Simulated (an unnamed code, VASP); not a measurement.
# Cross-check of ZnS between VASP and the unnamed code, part 2 of 2

One calculation is typed for both programs; each brings its own data sets. How far apart do they land? The cell is taken from a series of runs on this material, whose earlier steps may have relaxed, scaled, displaced or heated it; both programs get it as it stands.

VASP 6.6.1 and the unnamed code.

So far: The structure; the unnamed code: zone-centre phonons, LDA.

## Step 3: VASP: zone-centre phonons, LDA

Level of this step: LDA; plane waves and PAW (Zn, S) (VASP).

The same cell, functional (in two slightly different forms) and mesh now go to VASP, with its own data sets.

Lines of VASP's logs that name or quote its potential files are left out.

INCAR reads:

```
SYSTEM = ZnS
PREC = Accurate
ENCUT = 500
EDIFF = 1E-08
NELM = 120
ISMEAR = 0
SIGMA = 0.01
LREAL = .FALSE.
ALGO = Normal
GGA = CA
NBANDS = 15
LORBIT = 11
LWAVE = .FALSE.
LCHARG = .FALSE.
ISIF = 2
IBRION = 8
LEPSILON = .TRUE.
LASPH = .TRUE.
GGA_COMPAT = .FALSE.
EFERMI = MIDGAP
KPAR = 2
```

POSCAR reads:

```
ZnS
1.0
    0.0000000000      2.6216047303      2.6216047303
    2.6216047303      0.0000000000      2.6216047303
    2.6216047303      2.6216047303      0.0000000000
Zn S
1 1
Direct
    0.2500000000      0.2500000000      0.2500000000
    0.0000000000      0.0000000000      0.0000000000
```

KPOINTS reads:

```
Automatic mesh
0
Gamma
12 12 12
0 0 0
```

Potentials, in the order of the species: Zn and S (LDA family, release 64).

On the command line:

```sh
$ mpirun -np 2 vasp_std
```

Numbers of over 12 decimals in the logs are rounded to 6 here.

What it wrote:

```text
[banner, memory and clock lines left out]
running    2 mpi-ranks, on    1 nodes
 distrk:  each k-point on    1 cores,    2 groups
 distr:  one band on    1 cores,    1 groups

 POSCAR found type information on POSCAR ZnS
 POSCAR found :  2 types and       2 ions
 LDA part: xc-table for (Slater(with rela. corr.)+CA(PZ))
 , standard interpolation
 POSCAR, INCAR and KPOINTS ok, starting setup
 FFT: planning ... GRIDC
 FFT: planning ... GRID_SOFT
 FFT: planning ... GRID
 WAVECAR not read
 entering main loop
       N       E                     dE             d eps       ncg     rms          rms(c)
DAV:   1     0.812472049402E+02    0.81247E+02   -0.84723E+03  2160   0.141E+03
DAV:   2    -0.336792874282E+01   -0.84615E+02   -0.79305E+02  2440   0.267E+02
DAV:   3    -0.858578810672E+01   -0.52179E+01   -0.51944E+01  2594   0.641E+01
DAV:   4    -0.864279501387E+01   -0.57007E-01   -0.56985E-01  2720   0.689E+00
DAV:   5    -0.864341363449E+01   -0.61862E-03   -0.61861E-03  2629   0.704E-01    0.814E+00
DAV:   6    -0.823441141938E+01    0.40900E+00   -0.82142E-01  3263   0.346E+01    0.619E+00
DAV:   7    -0.820296762929E+01    0.31444E-01   -0.26785E-01  2573   0.568E+00    0.293E+00
DAV:   8    -0.819667907498E+01    0.62886E-02   -0.63625E-03  3287   0.152E+00    0.675E-01
DAV:   9    -0.819607795346E+01    0.60112E-03   -0.13833E-03  2405   0.284E-01    0.771E-02
DAV:  10    -0.819609137298E+01   -0.13420E-04   -0.99628E-05  2776   0.976E-02    0.394E-02
DAV:  11    -0.819608914950E+01    0.22235E-05   -0.12323E-05  3303   0.794E-02    0.101E-02
DAV:  12    -0.819608920144E+01   -0.51943E-07   -0.13335E-06  2657   0.187E-02    0.416E-03
DAV:  13    -0.819608921657E+01   -0.15128E-07   -0.12028E-07  2783   0.459E-03    0.449E-04
DAV:  14    -0.819608921685E+01   -0.28763E-09   -0.37990E-09  1619   0.108E-03
   1 F= -.81960892E+01 E0= -.81960892E+01  d E =0.000000E+00
 Linear response reoptimize wavefunctions to high precision
DAV:   1    -0.819608921698E+01   -0.12801E-09   -0.65552E-10  1787   0.308E-04
DAV:   2    -0.819608921701E+01   -0.27285E-10   -0.12925E-10  1269   0.123E-04
 Linear response G [H, r] |phi>, progress :
  Direction:   1
       N       E                     dE             d eps       ncg     rms
RMM:   1    -0.501032554669E+02   -0.50103E+02    0.13510E+02  3679   0.737E+01
RMM:   2    -0.506103290628E+02   -0.50707E+00   -0.10348E+01  3671   0.272E+01
RMM:   3    -0.508020179667E+02   -0.19169E+00   -0.78615E-01  4019   0.674E+00
RMM:   4    -0.508104113282E+02   -0.83934E-02   -0.25362E-02  4146   0.139E+00
RMM:   5    -0.508112358053E+02   -0.82448E-03   -0.32041E-03  4222   0.330E-01
RMM:   6    -0.508111924879E+02    0.43317E-04   -0.56523E-05  4221   0.900E-02
RMM:   7    -0.508112149193E+02   -0.22431E-04   -0.72607E-05  4303   0.268E-02
RMM:   8    -0.508112082185E+02    0.67007E-05    0.24848E-05  4312   0.917E-03
RMM:   9    -0.508112113381E+02   -0.31196E-05    0.30905E-06  3950   0.310E-03
RMM:  10    -0.508112112605E+02    0.77582E-07    0.36281E-06  3261   0.132E-03
RMM:  11    -0.508112113620E+02   -0.10145E-06    0.31085E-06  2834   0.601E-04
RMM:  12    -0.508112118788E+02   -0.51684E-06   -0.58548E-06  2423   0.385E-04
RMM:  13    -0.508112118849E+02   -0.60695E-08   -0.59530E-06  2145   0.285E-04
RMM:  14    -0.508112118647E+02    0.20169E-07   -0.58569E-06  1959   0.256E-04
RMM:  15    -0.508112118186E+02    0.46102E-07   -0.77109E-06  1822   0.239E-04
RMM:  16    -0.508112117962E+02    0.22410E-07   -0.91679E-06  1720   0.234E-04
RMM:  17    -0.508112118040E+02   -0.77583E-08   -0.90478E-06  1585   0.234E-04
 Linear response G [H, r] |phi>, progress :
  Direction:   2
       N       E                     dE             d eps       ncg     rms
RMM:   1    -0.521246676913E+02   -0.52125E+02    0.94938E+01  3704   0.719E+01
RMM:   2    -0.523340171342E+02   -0.20935E+00   -0.93757E+00  3625   0.262E+01
RMM:   3    -0.524752786693E+02   -0.14126E+00   -0.67489E-01  4004   0.623E+00
RMM:   4    -0.524817443657E+02   -0.64657E-02   -0.21605E-02  4171   0.130E+00
RMM:   5    -0.524825163618E+02   -0.77200E-03   -0.31722E-03  4195   0.315E-01
RMM:   6    -0.524824569839E+02    0.59378E-04   -0.29409E-05  4217   0.871E-02
RMM:   7    -0.524824805996E+02   -0.23616E-04   -0.80052E-05  4282   0.259E-02
RMM:   8    -0.524824737666E+02    0.68329E-05    0.21645E-05  4290   0.914E-03
RMM:   9    -0.524824766302E+02   -0.28636E-05   -0.30193E-06  3895   0.313E-03
RMM:  10    -0.524824765391E+02    0.91131E-07   -0.92168E-07  3221   0.138E-03
RMM:  11    -0.524824768802E+02   -0.34117E-06   -0.28583E-06  2801   0.628E-04
RMM:  12    -0.524824767330E+02    0.14725E-06   -0.14661E-06  2387   0.405E-04
RMM:  13    -0.524824766250E+02    0.10798E-06   -0.92102E-07  2117   0.299E-04
RMM:  14    -0.524824766516E+02   -0.26596E-07   -0.58470E-07  1996   0.261E-04
RMM:  15    -0.524824766472E+02    0.43715E-08    0.47649E-06  1846   0.248E-04
[...]
Direction:   1
       N       E                     dE             d eps       ncg     rms          rms(c)
RMM:   1    -0.619305019543E+00   -0.61931E+00   -0.23549E+00  2829   0.404E+00
RMM:   2    -0.645307996134E+00   -0.26003E-01   -0.13705E-02  3853   0.862E-01
RMM:   3    -0.645655534806E+00   -0.34754E-03   -0.58916E-04  3939   0.159E-01
[...]
RMM:   5    -0.535240695536E+00   -0.62696E-02   -0.86936E-04 15018   0.185E-01    0.398E-02
RMM:   6    -0.535873749585E+00   -0.63305E-03   -0.12582E-04 15006   0.674E-02    0.238E-02
RMM:   7    -0.536141976731E+00   -0.26823E-03   -0.13705E-05 15175   0.205E-02    0.172E-03
RMM:   8    -0.536151156429E+00   -0.91797E-05   -0.86058E-07 15872   0.441E-03    0.718E-04
RMM:   9    -0.536148806659E+00    0.23498E-05    0.66825E-09 16037   0.141E-03    0.407E-04
RMM:  10    -0.536152938943E+00   -0.41323E-05   -0.87977E-08 15063   0.409E-04    0.169E-04
RMM:  11    -0.536152019627E+00    0.91932E-06   -0.33265E-08 13495   0.172E-04    0.202E-05
RMM:  12    -0.536151963383E+00    0.56244E-07   -0.19182E-08 10029   0.784E-05    0.239E-06
 change of polarisation eV/A/(eV/A) component  1 :     1.020     0.206     0.126
 dielectric tensor                  component  1 :     6.120     1.035     0.635
 Linear response to external field, progress :
  Direction:   2
       N       E                     dE             d eps       ncg     rms          rms(c)
RMM:   1    -0.535264349827E+00   -0.53526E+00   -0.20034E+00 10880   0.386E+00
RMM:   2    -0.559255648883E+00   -0.23991E-01   -0.13360E-02 15135   0.834E-01    0.140E+00
RMM:   3    -0.523973485965E+00    0.35282E-01   -0.24153E-02 14706   0.860E-01    0.731E-01
RMM:   4    -0.528969053579E+00   -0.49956E-02   -0.16378E-02 15034   0.705E-01    0.183E-01
RMM:   5    -0.535237561973E+00   -0.62685E-02   -0.83840E-04 15020   0.185E-01    0.398E-02
RMM:   6    -0.535873718192E+00   -0.63616E-03   -0.11779E-04 15002   0.673E-02    0.238E-02
RMM:   7    -0.536142059209E+00   -0.26834E-03   -0.10105E-05 15177   0.205E-02    0.172E-03
RMM:   8    -0.536151607893E+00   -0.95487E-05   -0.67712E-07 15874   0.440E-03    0.719E-04
RMM:   9    -0.536149281622E+00    0.23263E-05   -0.33561E-08 16049   0.140E-03    0.407E-04
RMM:  10    -0.536153407794E+00   -0.41262E-05   -0.62125E-08 15055   0.407E-04    0.169E-04
RMM:  11    -0.536152480913E+00    0.92688E-06   -0.69435E-09 13497   0.172E-04    0.201E-05
RMM:  12    -0.536152430923E+00    0.49990E-07   -0.98070E-09 10030   0.779E-05    0.241E-06
 change of polarisation eV/A/(eV/A) component  2 :     0.168     1.020     0.118
 dielectric tensor                  component  2 :     0.845     6.120     0.593
 Linear response to external field, progress :
  Direction:   3
       N       E                     dE             d eps       ncg     rms          rms(c)
RMM:   1    -0.535249620014E+00   -0.53525E+00   -0.20032E+00 10883   0.386E+00
RMM:   2    -0.559252256570E+00   -0.24003E-01   -0.13351E-02 15133   0.834E-01    0.140E+00
RMM:   3    -0.523973046647E+00    0.35279E-01   -0.24153E-02 14711   0.860E-01    0.731E-01
RMM:   4    -0.528968450436E+00   -0.49954E-02   -0.16372E-02 15037   0.705E-01    0.183E-01
RMM:   5    -0.535237917945E+00   -0.62695E-02   -0.83803E-04 15018   0.185E-01    0.398E-02
RMM:   6    -0.535873343875E+00   -0.63543E-03   -0.11753E-04 15001   0.674E-02    0.238E-02
RMM:   7    -0.536142084313E+00   -0.26874E-03   -0.10150E-05 15178   0.205E-02    0.172E-03
RMM:   8    -0.536151608150E+00   -0.95238E-05   -0.71248E-07 15857   0.441E-03    0.718E-04
RMM:   9    -0.536149287561E+00    0.23206E-05   -0.35294E-08 16050   0.141E-03    0.407E-04
RMM:  10    -0.536153407457E+00   -0.41199E-05   -0.67639E-08 15032   0.408E-04    0.170E-04
RMM:  11    -0.536152489345E+00    0.91811E-06   -0.83355E-09 13503   0.172E-04    0.199E-05
RMM:  12    -0.536152434073E+00    0.55272E-07   -0.14056E-08 10043   0.782E-05    0.242E-06
 change of polarisation eV/A/(eV/A) component  3 :     0.140     0.192     1.020
 dielectric tensor                  component  3 :     0.704     0.965     6.120
 Linear response DOF=           2
 Linear response progress:
  Degree of freedom:   1/  2
       N       E                     dE             d eps       ncg     rms          rms(c)
RMM:   1    -0.212402117439E+00   -0.21240E+00    0.66240E-03 11916   0.221E+00
RMM:   2    -0.210342223628E+00    0.20599E-02   -0.30731E-03 13421   0.492E-01    0.130E-01
RMM:   3    -0.210158645384E+00    0.18358E-03   -0.81624E-05 15900   0.722E-02    0.762E-02
RMM:   4    -0.209924608414E+00    0.23404E-03   -0.16001E-05 15764   0.288E-02    0.453E-03
RMM:   5    -0.209925852536E+00   -0.12441E-05   -0.75018E-07 16482   0.489E-03    0.159E-03
RMM:   6    -0.209930891724E+00   -0.50392E-05    0.10686E-07 16266   0.151E-03    0.288E-04
RMM:   7    -0.209931414053E+00   -0.52233E-06   -0.15736E-08 16657   0.387E-04    0.131E-04
RMM:   8    -0.209931452781E+00   -0.38728E-07    0.11770E-08 16154   0.166E-04    0.348E-05
RMM:   9    -0.209931272903E+00    0.17988E-06   -0.37618E-09 16653   0.532E-05    0.169E-05
RMM:  10    -0.209931219463E+00    0.53439E-07    0.27163E-09 16686   0.237E-05    0.130E-06
RMM:  11    -0.209931222404E+00   -0.29401E-08    0.18282E-10 13913   0.117E-05    0.674E-07
 first order change of Fermi-energy   0.29757E+00
 force on displaced ion       1 direction 1 :  -7.479  -0.000  -0.000
 Born effective charge ion    1 direction 1 :   1.868   0.000   0.000
 Linear response progress:
  Degree of freedom:   2/  2
       N       E                     dE             d eps       ncg     rms          rms(c)
RMM:   1    -0.105275433350E+00   -0.10528E+00    0.53762E-02 20823   0.235E+00
RMM:   2    -0.102882827219E+00    0.23926E-02   -0.51690E-03 13585   0.701E-01    0.181E-01
RMM:   3    -0.103298605357E+00   -0.41578E-03   -0.36333E-04 14633   0.155E-01    0.910E-02
RMM:   4    -0.103713547777E+00   -0.41494E-03   -0.62208E-05 14776   0.554E-02    0.176E-02
RMM:   5    -0.103725622841E+00   -0.12075E-04   -0.62153E-06 15350   0.139E-02    0.970E-03
RMM:   6    -0.103710146340E+00    0.15477E-04   -0.99002E-07 15151   0.411E-03    0.490E-03
RMM:   7    -0.103713141917E+00   -0.29956E-05   -0.10237E-07 15159   0.135E-03    0.685E-04
RMM:   8    -0.103713363838E+00   -0.22192E-06   -0.28426E-08 16037   0.307E-04    0.129E-04
RMM:   9    -0.103712849823E+00    0.51402E-06   -0.12023E-08 15837   0.104E-04    0.445E-05
RMM:  10    -0.103713007451E+00   -0.15763E-06   -0.10514E-08 15654   0.471E-05    0.767E-06
RMM:  11    -0.103713011947E+00   -0.44955E-08   -0.38434E-09 15634   0.247E-05    0.519E-06
 first order change of Fermi-energy  -0.29732E+00
 force on displaced ion       2 direction 1 :  -7.502  -0.000  -0.000
 Born effective charge ion    2 direction 1 :  -1.868   0.000   0.000
 Born effective charges drift removed
 Linear response finished
```

OUTCAR, selected parts (step 3):

```text
ion  position               nearest neighbor table
   1  0.250  0.250  0.250-   2 2.27   2 2.27   2 2.27   2 2.27
   2  0.000  0.000  0.000-   1 2.27   1 2.27   1 2.27   1 2.27

  LATTYP: Found a face centered cubic cell.
 ALAT       =     5.2432094606

 Subroutine GETGRP returns: Found 24 space group operations
 (whereof 24 operations were pure point group operations)

The static configuration has the point symmetry T_d .

 Found     72 irreducible k-points:

   k-points           NKPTS =     72   k-points in BZ     NKDIM =     72   number of bands    NBANDS=     15

   dimension x,y,z NGX =    28 NGY =   28 NGZ =   28
   dimension x,y,z NGXF=    56 NGYF=   56 NGZF=   56

   ENCUT  =  500.0 eV  36.75 Ry    6.06 a.u.   6.76  6.76  6.76*2*pi/ulx,y,z

   NELECT =      18.0000    total number of electrons

 k-points in reciprocal lattice and weights: Automatic mesh
   0.00000000  0.00000000  0.00000000       0.001
   0.08333333  0.00000000  0.00000000       0.005
   0.16666667  0.00000000  0.00000000       0.005
   0.25000000  0.00000000  0.00000000       0.005
   0.33333333  0.00000000  0.00000000       0.005
   0.41666667  0.00000000  0.00000000       0.005
   0.50000000  0.00000000  0.00000000       0.002
   0.08333333  0.08333333  0.00000000       0.003
   0.16666667  0.08333333  0.00000000       0.014
[...]
-0.33333333  0.50000000  0.16666667       0.007
  -0.25000000  0.50000000  0.25000000       0.003

 average (electrostatic) potential at core
       1 -36.8294       2 -88.5180

  Total        0.6974179      0.6974179      0.6974179      0.0000000     -0.0000000      0.0000000
  in kB       31.0078759     31.0078759     31.0078759      0.0000000     -0.0000000      0.0000000
  external PRESSURE =      31.0078759 kB  Pullay stress =       0.0000000 kB

  energy-cutoff  :      500.00
  volume of cell :       36.04
      direct lattice vectors                 reciprocal lattice vectors
     0.000000000  2.621604730  2.621604730    -0.190722878  0.190722878  0.190722878
     2.621604730  0.000000000  2.621604730     0.190722878 -0.190722878  0.190722878
     2.621604730  2.621604730  0.000000000     0.190722878  0.190722878 -0.190722878

 POSITION                                       TOTAL-FORCE (eV/Angst)
 -----------------------------------------------------------------------------------
      1.31080      1.31080      1.31080        -0.000000     -0.000000     -0.000000
      0.00000      0.00000      0.00000         0.000000      0.000000      0.000000
 -----------------------------------------------------------------------------------
    total drift:                               -0.000001     -0.000001     -0.000001

 MACROSCOPIC STATIC DIELECTRIC TENSOR (including local field effects in DFT)
 ------------------------------------------------------
           6.119997     0.000000     0.000000
           0.000000     6.119997     0.000000
           0.000000    -0.000000     6.119997
 ------------------------------------------------------

 PIEZOELECTRIC TENSOR (including local field effects)  for field in x, y, z        (C/m^2)
          XX          YY          ZZ          XY          YZ          ZX
  --------------------------------------------------------------------------------
  x     0.00000     0.00000    -0.00000     0.00000     0.64800     0.00000
  y     0.00000     0.00000     0.00000     0.00000     0.00000     0.64800
  z     0.00000     0.00000     0.00000     0.64800     0.00000     0.00000

 BORN EFFECTIVE CHARGES (including local field effects) (in |e|, cummulative output)
 ---------------------------------------------------------------------------------
 ion    1
    1     1.86816     0.00000     0.00000
    2     0.00000     1.86816     0.00000
    3     0.00000     0.00000     1.86816
 ion    2
    1    -1.86816     0.00000     0.00000
    2     0.00000    -1.86816     0.00000
    3     0.00000     0.00000    -1.86816

 Eigenvectors and eigenvalues of the dynamical matrix
 ----------------------------------------------------

   1 f  =    9.226600 THz    57.972437 2PiTHz  307.766247 cm-1    38.158134 meV
             X         Y         Z           dx          dy          dz
      1.310802  1.310802  1.310802     0.000000    0.000000   -0.573036
      0.000000  0.000000  0.000000     0.000000    0.000000    0.819530

   2 f  =    9.226600 THz    57.972437 2PiTHz  307.766247 cm-1    38.158134 meV
             X         Y         Z           dx          dy          dz
      1.310802  1.310802  1.310802     0.000000    0.573036    0.000000
      0.000000  0.000000  0.000000    -0.000000   -0.819530    0.000000

   3 f  =    9.226600 THz    57.972437 2PiTHz  307.766247 cm-1    38.158134 meV
             X         Y         Z           dx          dy          dz
      1.310802  1.310802  1.310802    -0.573036    0.000000   -0.000000
      0.000000  0.000000  0.000000     0.819530   -0.000000   -0.000000

   4 f/i=    0.006481 THz     0.040718 2PiTHz    0.216167 cm-1     0.026801 meV
             X         Y         Z           dx          dy          dz
      1.310802  1.310802  1.310802     0.061726   -0.718396    0.389522
      0.000000  0.000000  0.000000     0.043161   -0.502321    0.272363

   5 f/i=    0.006481 THz     0.040718 2PiTHz    0.216167 cm-1     0.026801 meV
             X         Y         Z           dx          dy          dz
      1.310802  1.310802  1.310802    -0.817130   -0.059433    0.019876
      0.000000  0.000000  0.000000    -0.571358   -0.041557    0.013898

   6 f/i=    0.006481 THz     0.040718 2PiTHz    0.216167 cm-1     0.026801 meV
             X         Y         Z           dx          dy          dz
      1.310802  1.310802  1.310802     0.010825   -0.389878   -0.720768
      0.000000  0.000000  0.000000     0.007569   -0.272613   -0.503980

 MACROSCOPIC STATIC DIELECTRIC TENSOR IONIC CONTRIBUTION
 ------------------------------------------------------
           2.339673    -0.000000    -0.000000
          -0.000000     2.339673     0.000000
          -0.000000     0.000000     2.339673
 ------------------------------------------------------

 ELASTIC MODULI CONTR FROM IONIC RELAXATION (kBar)
 Direction    XX          YY          ZZ          XY          YZ          ZX
 --------------------------------------------------------------------------------
 XX          -0.0000      0.0000      0.0000     -0.0000      0.0000      0.0000
 YY           0.0000     -0.0000      0.0000     -0.0000     -0.0000     -0.0000
 ZZ           0.0000      0.0000     -0.0000      0.0000     -0.0000      0.0000
 XY          -0.0000     -0.0000      0.0000   -369.9257     -0.0000     -0.0000
 YZ           0.0000     -0.0000     -0.0000     -0.0000   -369.9257      0.0000
 ZX           0.0000     -0.0000      0.0000     -0.0000      0.0000   -369.9257
 --------------------------------------------------------------------------------

 PIEZOELECTRIC TENSOR IONIC CONTR  for field in x, y, z        (C/m^2)
          XX          YY          ZZ          XY          YZ          ZX
  --------------------------------------------------------------------------------
  x     0.00000    -0.00000    -0.00000    -0.00000    -0.87540     0.00000
  y     0.00000    -0.00000     0.00000    -0.00000     0.00000    -0.87540
  z    -0.00000    -0.00000     0.00000    -0.87540     0.00000    -0.00000
```

The dielectric response converges more slowly with the mesh than energies do, so tensor and charges may still move on a finer one.

## Step 4: Differences

Known differences besides the potentials themselves: the two LDA forms differ slightly; fixed occupations in the unnamed code, narrow Gaussian smearing in VASP; VASP's run holds the zone centre alone; VASP's response is taken on the typed mesh, the unnamed code refines its own for the field response alone; the cutoff is 420 eV in the unnamed code and 500 eV in VASP; VASP's log shows a relativistic correction to its local exchange, the unnamed code's none. Total energies have different zeros and are not compared.

The two programs side by side:

| quantity | unnamed code | VASP | difference |
| --- | --- | --- | --- |
| ε∞ xx | 6.17 | 6.12 | +0.81 % |
| ε∞ yy | 6.17 | 6.12 | +0.81 % |
| ε∞ zz | 6.17 | 6.12 | +0.81 % |
| Born charge of Zn1 (mean of the diagonal) (e) | 1.85 | 1.87 | -0.01 |
| Born charge of S2 (mean of the diagonal) (e) | -1.85 | -1.87 | +0.01 |
| optical mode 1 to 3 (cm⁻¹) | 306.2 | 307.8 | -0.49 % |

Modes are paired by rising frequency, not by their patterns, so a pair may set unlike modes beside each other; they are those without the splitting of longitudinal modes.

## Step 5: Outcome

```json
{
  "r.m.s. difference of the optical zone-centre modes, each program's sorted by frequency (zone-centre phonons, LDA)": "1.5 cm⁻¹",
  "difference in ε∞ xx (zone-centre phonons, LDA)": "+0.8 %"
}
```

What this shows: The r.m.s. difference of the optical zone-centre modes, each program's sorted by frequency is 1.5 cm⁻¹ (zone-centre phonons, LDA). Among the rows given in per cent, the largest difference of the zone-centre phonons, LDA pair is in ε∞ xx, +0.8 %. How closely two codes agree says nothing of how well the functional describes the real material.

[Lines on the potential files, build, host, timing and source positions are cut from VASP's logs without a mark.]

[Logs are printed without paths, hosts, clocks, repeated set-up lines and the standing remarks that a program may print on its own settings, such as how far it seeks lower states.]

[Hosts, paths, dates, database ids (printed as entryN), source tags and the programs' standing remarks are cut or masked in the printed files.]

[VASP runs that did not converge can be left out without a line of their own.]
